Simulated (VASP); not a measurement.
# Settings for InP: energy along a vibration (SMASS = -2)

InP, atoms displaced along the mode, 2 atoms in the cell. R2SCAN, energy along a line of displacements; PAW potentials In_d, P (PBE set). VASP 6.6.1.

Wanted: harmonic frequency within 1 %.

Mode: optical mode at Gamma along [111].

POSCAR of the starting run:
```
InP
1.0
    0.0000000000      2.9305000000      2.9305000000
    2.9305000000      0.0000000000      2.9305000000
    2.9305000000      2.9305000000      0.0000000000
In P
1 1
Direct
   -0.0016742435     -0.0016742435     -0.0016742435
    0.2562063267      0.2562063267      0.2562063267

    0.0024531852   0.0024531852   0.0024531852
   -0.0090938202  -0.0090938202  -0.0090938202
```

The series start from k mesh: 5 × 5 × 5; Cutoff (eV): 340; Step along the mode (Å): 0.02; Electronic threshold (eV): 1e-7; Precision and projection: Accurate, reciprocal space. Each series keeps the choices made before it, and each single choice may use up half of a tolerance.

## k mesh

| k mesh | Harmonic frequency (THz) | Time (s) |
|---|---|---|
| 2 × 2 × 2 | 9.343 | 45 |
| 3 × 3 × 3 | 9.206 | 64 |
| 4 × 4 × 4 | 9.144 | 109 |
| 5 × 5 × 5 | 9.125 | 154 |
| 6 × 6 × 6 | 9.115 | 266 |
| 7 × 7 × 7 (reference) | 9.111 | 402 |

## Cutoff (eV)

| Cutoff (eV) | Harmonic frequency (THz) | Time (s) |
|---|---|---|
| 180 | 9 | 42 |
| 220 | 9.102 | 51 |
| 260 | 9.157 | 68 |
| 300 | 9.152 | 68 |
| 340 | 9.144 | 109 |
| 390 (reference) | 9.152 | 100 |

## Electronic threshold (eV)

| Electronic threshold (eV) | Harmonic frequency (THz) | Time (s) |
|---|---|---|
| 0.001 | 9.109 | 54 |
| 0.0001 | 9.136 | 60 |
| 1e-5 | 9.138 | 76 |
| 1e-6 | 9.138 | 98 |
| 1e-7 | 9.138 | 90 |
| 1e-8 (reference) | 9.138 | 121 |

## Precision and projection

| Precision and projection | Harmonic frequency (THz) | Time (s) |
|---|---|---|
| Accurate, reciprocal space | 9.109 | 54 |
| Normal, reciprocal space | 9.145 | 26 |
| Normal, Auto | 9.191 | 28 |

## Question

The rows run from the loosest to the tightest (no order: precision and projection). For each series: choose the loosest value from which every tighter one stays within half of the tolerance; where there is no order, keep the first row unless others stay within half of the tolerance and take at least 30 % less time, and then take the fastest.

## Answer

- k mesh: 4 × 4 × 4
- Cutoff (eV): 260
- Electronic threshold (eV): 0.001
- Precision and projection: Normal, reciprocal space

Also changed on the way: Step along the mode (Å): 0.08.

## All choices together

| Input | Harmonic frequency (THz) | Time (s) |
|---|---|---|
| defaults on a coarse mesh (naive) | 8.937 | 7.1 |
| chosen settings | 9.145 | 26 |
| reference settings throughout | 9.102 | 414 |

The tolerance is met.

## The input

INCAR:
```
METAGGA  = R2SCAN         # meta-GGA
LMIXTAU  = True         
PREC     = Normal         # precision mode
ENCUT    = 260            # plane-wave cutoff, eV
EDIFF    = 0.001          # SCF threshold, eV
ALGO     = Normal         # electronic algorithm
LREAL    = False          # projectors in reciprocal space
LASPH    = True           # aspherical terms in the spheres
ISMEAR   = 0              # smearing method
SIGMA    = 0.03           # smearing width, eV
ISYM     = 0            
LWAVE    = False          # write WAVECAR
LCHARG   = False          # write CHGCAR
IBRION   = 0              # ionic algorithm
SMASS    = -2           
POTIM    = 1              # step
NSW      = 9              # ionic steps
NELMIN   = 4            
KPAR     = 2             
```

KPOINTS:
```
Automatic mesh
0
Gamma
  4 4 4
  0 0 0
```

POSCAR:
```
InP
1.0
    0.0000000000      2.9305000000      2.9305000000
    2.9305000000      0.0000000000      2.9305000000
    2.9305000000      2.9305000000      0.0000000000
In P
1 1
Direct
   -0.0066969738     -0.0066969738     -0.0066969738
    0.2748253067      0.2748253067      0.2748253067

    0.0098127409   0.0098127409   0.0098127409
   -0.0363752806  -0.0363752806  -0.0363752806
```

Commands:
```
cat potpaw_PBE.64/In_d/POTCAR potpaw_PBE.64/P/POTCAR > POTCAR
mpirun -np 2 vasp_std > vasp.out
```

Limits: NELMIN = 4 forces that many electronic steps, so a loose EDIFF looks better here than it is.

The chosen input took VASP 6.6.1 26 s on 2 cores (AMD EPYC 9R45 (Zen 5)), a shared host.

## An input that fails: SMASS left out, so the atoms move under their forces

It runs to its end, but against the unchanged starting input it is off by 3.3 % in the harmonic frequency.

Changes against the starting input:
```
- SMASS = -2
```
